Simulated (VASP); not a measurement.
# Li3Pt (I4/mmm) in VASP: a series of runs

Runs on Li3Pt. Level: PBEsol. Tasks: single point.

All numbers are computed with VASP 6.6.1; they aren't measurements. Logs are shortened: lines on timing, memory, paths and dates and some standing lists are left out, and cuts for length are marked.

## 1. The cell of the first run

It takes space group I4/mmm (No. 139, tetragonal). Conventional cell: a = 3.793 Å, b = 3.793 Å, c = 7.029 Å, α = 90.00°, β = 90.00°, γ = 90.00°. Li (site symmetry -4m2) has 10 Li at 2.59 to 3.51 Å and 4 Pt at 2.59 Å within 3.6 Å. Within 3.6 Å of Li (site symmetry 4/mmm) lie 8 Li at 2.59 Å and 6 Pt at 2.68 to 3.51 Å. Pt (site symmetry 4/mmm) has 14 Li at 2.59 to 3.51 Å within 3.6 Å.

## 2. Single point, PBEsol

File INCAR:

```
SYSTEM = Li3Pt
PREC = Accurate
ENCUT = 520
EDIFF = 1E-6
ISMEAR = 1
SIGMA = 0.15
LREAL = .False.
LASPH = .True.
NELM = 80
ALGO = Normal
ISIF = 2
LWAVE = .False.
LCHARG = .False.
GGA = PS
NBANDS = 18
```

File KPOINTS:

```
regular mesh
0
Gamma
  8 8 8
  0 0 0
```

File POSCAR:

```
Li3Pt
1.0
   -1.8964866609      1.8964866609      3.5146690758
    1.8964866609     -1.8964866609      3.5146690758
    1.8964866609      1.8964866609     -3.5146690758
Li Pt
3 1
Direct
    0.7500000000      0.2500000000      0.5000000000
    0.2500000000      0.7500000000      0.5000000000
    0.5000000000      0.5000000000      0.0000000000
    0.0000000000      0.0000000000      0.0000000000
```

Potentials or basis: VASP PAW PBE potentials, release 64 (Li_sv, Pt).

The run is started by

```bash
$ cat potpaw_PBE.64/Li_sv/POTCAR potpaw_PBE.64/Pt/POTCAR > POTCAR
$ mpirun -np 1 vasp_std > vasp.out
```

OUTCAR:

```text
SYSTEM = Li3Pt
   PREC = Accurate
   ENCUT = 520
   EDIFF = 1E-6
   ISMEAR = 1
   LREAL = .False.
   LASPH = .True.
   NELM = 80
   ISIF = 2
   GGA = PS

 ion  position               nearest neighbor table
   1  0.750  0.250  0.500-   3 2.59   4 2.59   3 2.59   4 2.59   3 2.59   4 2.59   3 2.59   4 2.59

   2  0.250  0.750  0.500-   4 2.59   3 2.59   3 2.59   4 2.59   3 2.59   4 2.59   4 2.59   3 2.59

   3  0.500  0.500  0.000-   2 2.59   1 2.59   1 2.59   2 2.59   1 2.59   2 2.59   2 2.59   1 2.59
                             4 2.68   4 2.68   4 2.68   4 2.68
   4  0.000  0.000  0.000-   1 2.59   2 2.59   1 2.59   2 2.59   1 2.59   2 2.59   1 2.59   2 2.59
                             3 2.68   3 2.68   3 2.68   3 2.68

  LATTYP: Found a body centered tetragonal cell.
 ALAT       =     3.7929733218
 C/A-ratio  =     1.8532527269

  Lattice vectors:

 A1 = (  -1.8964866609,   1.8964866609,   3.5146690758)
 A2 = (   1.8964866609,  -1.8964866609,   3.5146690758)
 A3 = (   1.8964866609,   1.8964866609,  -3.5146690758)

Analysis of symmetry for initial positions (statically):
=====================================================================
 Subroutine PRICEL returns:
 Original cell was already a primitive cell.

 Routine SETGRP: Setting up the symmetry group for a
 body centered tetragonal supercell.

 Subroutine GETGRP returns: Found 16 space group operations
 (whereof 16 operations were pure point group operations)
 out of a pool of 16 trial point group operations.

The static configuration has the point symmetry D_4h.

Analysis of symmetry for dynamics (positions and initial velocities):
=====================================================================
 Subroutine PRICEL returns:
 Original cell was already a primitive cell.

 Routine SETGRP: Setting up the symmetry group for a
 body centered tetragonal supercell.

 Subroutine GETGRP returns: Found 16 space group operations
 (whereof 16 operations were pure point group operations)
 out of a pool of 16 trial point group operations.

The dynamic configuration has the point symmetry D_4h.

 Subroutine INISYM returns: Found 16 space group operations
 (whereof 16 operations are pure point group operations),
 and found     1 'primitive' translations

----------------------------------------------------------------------------------------

                                     Primitive cell

  volume of cell :      50.5643

  direct lattice vectors                    reciprocal lattice vectors
    -1.896486661  1.896486661  3.514669076     0.000000000  0.263645408  0.142260904
     1.896486661 -1.896486661  3.514669076     0.263645408  0.000000000  0.142260904
     1.896486661  1.896486661 -3.514669076     0.263645408  0.263645408  0.000000000

  length of vectors
     4.421110949  4.421110949  4.421110949     0.299578147  0.299578147  0.372850912

  position of ions in fractional coordinates (direct lattice)
     0.750000000  0.250000000  0.500000000
     0.250000000  0.750000000  0.500000000
     0.500000000  0.500000000  0.000000000
     0.000000000  0.000000000  0.000000000

  ion indices of the primitive-cell ions
   primitive index   ion index
                 1           1
                 2           2
                 3           3
                 4           4

----------------------------------------------------------------------------------------

 KPOINTS: regular mesh

Automatic generation of k-mesh.
 Grid dimensions read from file:
 generate k-points for:    8    8    8

 Generating k-lattice:

  Cartesian coordinates                     Fractional coordinates (reciprocal lattice)
     0.000000000  0.032955676  0.017782613     0.125000000  0.000000000 -0.000000000
     0.032955676  0.000000000  0.017782613     0.000000000  0.125000000 -0.000000000
     0.032955676  0.032955676  0.000000000     0.000000000  0.000000000  0.125000000

  Length of vectors
     0.037447268  0.037447268  0.046606364

  Shift w.r.t. Gamma in fractional coordinates (k-lattice)
     0.000000000  0.000000000  0.000000000

 Subroutine IBZKPT returns following result:
 ===========================================

 Found     59 irreducible k-points:

 Following reciprocal coordinates:
            Coordinates               Weight
  0.000000  0.000000  0.000000      1.000000
  0.125000  0.000000 -0.000000      8.000000
  0.250000  0.000000 -0.000000      8.000000
  0.375000  0.000000  0.000000      8.000000
  0.500000  0.000000 -0.000000      4.000000
  0.125000  0.125000 -0.000000      8.000000
[... 16 lines left out ...]
  0.250000  0.125000  0.125000     16.000000
  0.375000  0.125000  0.125000      8.000000
 [... further k-points ...]
   k-points           NKPTS =     59   k-points in BZ     NKDIM =     59   number of bands    NBANDS=     18
   number of dos      NEDOS =    301   number of ions     NIONS =      4
   total plane-waves  NPLWV =  46656
   dimension x,y,z NGX =    36 NGY =   36 NGZ =   36
   dimension x,y,z NGXF=    72 NGYF=   72 NGZF=   72
   ions per type =               3   1
   NGX,Y,Z   is equivalent  to a cutoff of  13.54, 13.54, 13.54 a.u.
   NGXF,Y,Z  is equivalent  to a cutoff of  27.07, 27.07, 27.07 a.u.
 SYSTEM =  Li3Pt
   PREC   = accura    normal or accurate (medium, high low for compatibility)
   ISTART =      0    job   : 0-new  1-cont  2-samecut
   ICHARG =      2    charge: 1-file 2-atom 10-const
   ISPIN  =      1    spin polarized calculation?
   LNONCOLLINEAR =      F non collinear calculations
   LSORBIT =      F    spin-orbit coupling
   LASPH  =      T    aspherical Exc in radial PAW
   ENCUT  =  520.0 eV  38.22 Ry    6.18 a.u.   8.22  8.22  8.22*2*pi/ulx,y,z
   NELM   =     80;   NELMIN=  2; NELMDL= -5     # of ELM steps
   EDIFF  = 0.1E-05   stopping-criterion for ELM
   LREAL  =      F    real-space projection
   EDIFFG = 0.1E-04   stopping-criterion for IOM
   NSW    =      0    number of steps for IOM
   IBRION =     -1    ionic relax: 0-MD 1-quasi-New 2-CG
   NFREE  =      0    steps in history (QN), initial steepest desc. (CG)
   ISIF   =      2    stress and relaxation
   ISYM   =      2    0-nonsym 1-usesym 2-fastsym
   POTIM  = 0.5000    time-step for ionic-motion
   TEBEG  =    0.0;   TEEND  =   0.0 temperature during run
   PSTRESS=    0.0 pullay stress
   NELECT =      19.0000    total number of electrons
   NUPDOWN=      -1.0000    fix difference up-down
   EMIN   =  10.00;   EMAX   =-10.00  energy-range for DOS
   EFERMI =   0.00;   METHOD = LEGACY
   ISMEAR =     1;   SIGMA  =   0.15  broadening in eV -4-tet -1-fermi 0-gaus
   EFERMI_NEDOS =   21; number of points for ismear=-14 and -15
   IALGO  =     38    algorithm
   IMIX   =      4    mixing-type and parameters
     AMIX     =   0.40;   BMIX     =  1.00
     AMIX_MAG =   1.60;   BMIX_MAG =  1.00
  volume/ion in A,a.u.               =      12.64        85.31
  Fermi-wavevector in a.u.,A,eV,Ry     =   1.181348  2.232425 18.988076  1.395584
  Thomas-Fermi vector in A             =   2.317624
   LORBIT       =      0    0 simple, 1 ext, 2 COOP (PROOUT), +10 PAW based schemes
   GGA     = PS    functional components
   LHFCALC =     F    Hartree Fock is set to
   AEXX    =    0.0000 exact exchange contribution
   IVDW    =     0    specifies the selected vdW correction
   LEPSILON=     F    determine dielectric tensor
   LRPA    =     F    only Hartree local field effects (RPA)
 non-spin polarized calculation
 Methfessel and Paxton  Order N= 1 SIGMA  =   0.15
  energy-cutoff  :      520.00
  volume of cell :       50.56
 maximum number of plane-waves:      1370
 NGX is ok and might be reduce to    36
   NGX = 17   NGY = 17   NGZ = 17

 number of electron      19.0000009 magnetization

 Free energy of the ion-electron system (eV)
  ---------------------------------------------------
  ext. energy  EPLUGINS =         0.00000000
  ---------------------------------------------------
  free energy    TOTEN  =       -14.21708500 eV

  energy without entropy =      -14.21462895  energy(sigma->0) =      -14.21626632

 E-fermi :   4.5243     XC(G=0): -10.0208

 val. band max:        4.5020986468   @ k =   0.3750   0.2500  -0.0000
 cond. band min:       4.5445939370   @ k =   0.2500   0.2500   0.2500
 fundamental gap:      0.0424952902
 Fermi energy:         4.5242520591

 k-point     1 :       0.0000    0.0000    0.0000
  band No.  band energies     occupation
      1     -40.2753      2.00000
      2     -40.0444      2.00000
      3     -39.9998      2.00000
      4      -1.2432      2.00000
      5       1.3739      2.00000
      6       1.7835      2.00000
[... 10 lines left out ...]
     17      14.3677      0.00000
     18      15.9916      0.00000

 k-point     2 :       0.1250    0.0000   -0.0000
  band No.  band energies     occupation
      1     -40.2735      2.00000
      2     -40.0438      2.00000
      3     -40.0020      2.00000
      4      -1.0827      2.00000
      5       1.4313      2.00000
      6       1.7177      2.00000
[... 10 lines left out ...]
     17      15.0956      0.00000
     18      15.2539      0.00000

 k-point     3 :       0.2500    0.0000   -0.0000
  band No.  band energies     occupation
      1     -40.2690      2.00000
      2     -40.0412      2.00000
      3     -40.0083      2.00000
      4      -0.6448      2.00000
      5       1.4612      2.00000
      6       1.6419      2.00000
[... 10 lines left out ...]
     17      15.1314      0.00000
     18      16.1465      0.00000

 k-point     4 :       0.3750    0.0000    0.0000
  band No.  band energies     occupation
      1     -40.2646      2.00000
      2     -40.0359      2.00000
      3     -40.0172      2.00000
      4      -0.1205      2.00000
      5       1.2995      2.00000
      6       1.9008      2.00000
[... 10 lines left out ...]
     17      15.8887      0.00000
     18      16.8320      0.00000

 k-point     5 :       0.5000    0.0000   -0.0000
  band No.  band energies     occupation
      1     -40.2627      2.00000
      2     -40.0295      2.00000
      3     -40.0251      2.00000
      4       0.1171      2.00000
      5       1.2317      2.00000
      6       1.8402      2.00000
[... 10 lines left out ...]
     17      16.6842      0.00000
     18      17.6034      0.00000

 k-point     6 :       0.1250    0.1250   -0.0000
  band No.  band energies     occupation
      1     -40.2710      2.00000
      2     -40.0439      2.00000
      3     -40.0042      2.00000
      4      -0.8531      2.00000
      5       1.5127      2.00000
      6       1.6990      2.00000
[... 10 lines left out ...]
     17      14.9002      0.00000
     18      16.2921      0.00000

 k-point     7 :       0.2500    0.1250    0.0000
  band No.  band energies     occupation
      1     -40.2666      2.00000
      2     -40.0416      2.00000
      3     -40.0100      2.00000
      4      -0.3532      2.00000
      5       1.5058      2.00000
      6       1.7231      2.00000
[... 10 lines left out ...]
     17      15.5810      0.00000
     18      17.7898      0.00000

 k-point     8 :       0.3750    0.1250   -0.0000
  band No.  band energies     occupation
      1     -40.2629      2.00000
      2     -40.0363      2.00000
      3     -40.0182      2.00000
      4       0.1711      2.00000
      5       1.3630      2.00000
      6       1.8020      2.00000
[... 10 lines left out ...]
     17      16.3246      0.00000
     18      18.2212      0.00000
[... 229 lines left out ...]
     17      16.8665      0.00000
     18      19.2040      0.00000

 k-point    20 :      -0.3750    0.3750    0.0000
  band No.  band energies     occupation
      1     -40.2613      2.00000
      2     -40.0312      2.00000
      3     -40.0240      2.00000
      4       0.5460      2.00000
      5       1.6827      2.00000
      6       1.9316      2.00000
[... 10 lines left out ...]
     17      17.4544      0.00000
     18      18.1695      0.00000

 k-point    21 :       0.5000    0.5000   -0.0000
  band No.  band energies     occupation
      1     -40.2592      2.00000
      2     -40.0288      2.00000
      3     -40.0281      2.00000
      4       0.7180      2.00000
      5       1.6651      2.00000
      6       2.0945      2.00000
[... 10 lines left out ...]
     17      16.5572      0.00000
     18      19.1897      0.00000

 k-point    22 :       0.1250    0.1250    0.1250
  band No.  band energies     occupation
      1     -40.2658      2.00000
      2     -40.0378      2.00000
      3     -40.0142      2.00000
      4      -0.1299      2.00000
      5       1.6757      2.00000
      6       1.7800      2.00000
[... 10 lines left out ...]
     17      16.2286      0.00000
     18      17.4158      0.00000

 k-point    23 :       0.2500    0.1250    0.1250
  band No.  band energies     occupation
      1     -40.2624      2.00000
      2     -40.0339      2.00000
      3     -40.0207      2.00000
      4       0.4484      2.00000
      5       1.5676      2.00000
      6       1.7331      2.00000
[... 10 lines left out ...]
     17      16.6160      0.00000
     18      18.1977      0.00000

 k-point    24 :       0.3750    0.1250    0.1250
  band No.  band energies     occupation
      1     -40.2610      2.00000
      2     -40.0290      2.00000
      3     -40.0268      2.00000
      4       0.7277      2.00000
      5       1.5115      2.00000
      6       1.6899      2.00000
[... 10 lines left out ...]
     17      16.8109      0.00000
     18      18.8053      0.00000

 [... further k-points ...]

------------------------ aborting loop because EDIFF is reached ----------------------------------------

  FORCE on cell =-STRESS in cart. coord.  units (eV):
  Direction    XX          YY          ZZ          XY          YZ          ZX
  --------------------------------------------------------------------------------------
  -------------------------------------------------------------------------------------
  Total        1.3396567      1.3396567      0.9842011      0.0000000     -0.0000000      0.0000000
  in kB       42.4482803     42.4482803     31.1853347      0.0000000     -0.0000000      0.0000000
  external PRESSURE =      38.6939651 kB  Pullay stress =       0.0000000 kB

 VOLUME and BASIS-vectors are now :
 -----------------------------------------------------------------------------
  energy-cutoff  :      520.00
  volume of cell :       50.56
      direct lattice vectors                 reciprocal lattice vectors
    -1.896486661  1.896486661  3.514669076     0.000000000  0.263645408  0.142260904
     1.896486661 -1.896486661  3.514669076     0.263645408  0.000000000  0.142260904
     1.896486661  1.896486661 -3.514669076     0.263645408  0.263645408  0.000000000

 POSITION                                       TOTAL-FORCE (eV/Angst)
 -----------------------------------------------------------------------------------
      0.00000      1.89649      1.75733        -0.000000      0.000000      0.000000
      1.89649      0.00000      1.75733         0.000000     -0.000000     -0.000000
      0.00000      0.00000      3.51467         0.000000     -0.000000     -0.000000
      0.00000      0.00000      0.00000         0.000000     -0.000000     -0.000000
 -----------------------------------------------------------------------------------
    total drift:                                0.000000      0.000000      0.000000

  FREE ENERGIE OF THE ION-ELECTRON SYSTEM (eV)
  ---------------------------------------------------
  free  energy   TOTEN  =       -14.2170850037 eV

  energy  without entropy=      -14.2146289466  energy(sigma->0) =      -14.21626632
```

Run time: 33 s. Hardware: 1 thread of Intel Xeon Platinum 8488C (Sapphire Rapids), shared host; peak memory 0.22 GiB.

What came out:

```
Free energy            : -14.2171 eV
Band gap on the k mesh : zero (an odd number of electrons rules out a gap without spin polarisation)
```

Levels at points of the mesh, in eV from the Fermi level:
```csv
k point,band 7,band 8,band 9,band 10,band 11,band 12
"(0.00, 0.00, 0.00)",-2.74,-2.58,-1.95,3.36,5.34,5.34
"(0.50, 0.00, 0.00)",-2.17,-2.15,-1.56,-1.35,2.74,4.79
"(0.50, 0.50, 0.00)",-2.26,-1.48,-0.81,-0.25,0.09,0.23
"(0.50, 0.50, 0.50)",-2.03,-1.99,-1.86,-1.75,1.93,1.93
```

Caveat: the cutoff is under 1.25 times the usual one of these potentials, so pressure, stress and relaxed cells hold a basis-set (Pulay) error; the PAW data sets were made with another functional, which shifts forces and pressure a little; spin-orbit coupling is left out, which moves the levels of the heavy elements.

[end of part 1 of 2]

The gap in the log of VASP goes by the Fermi energy; the results here count the filled bands.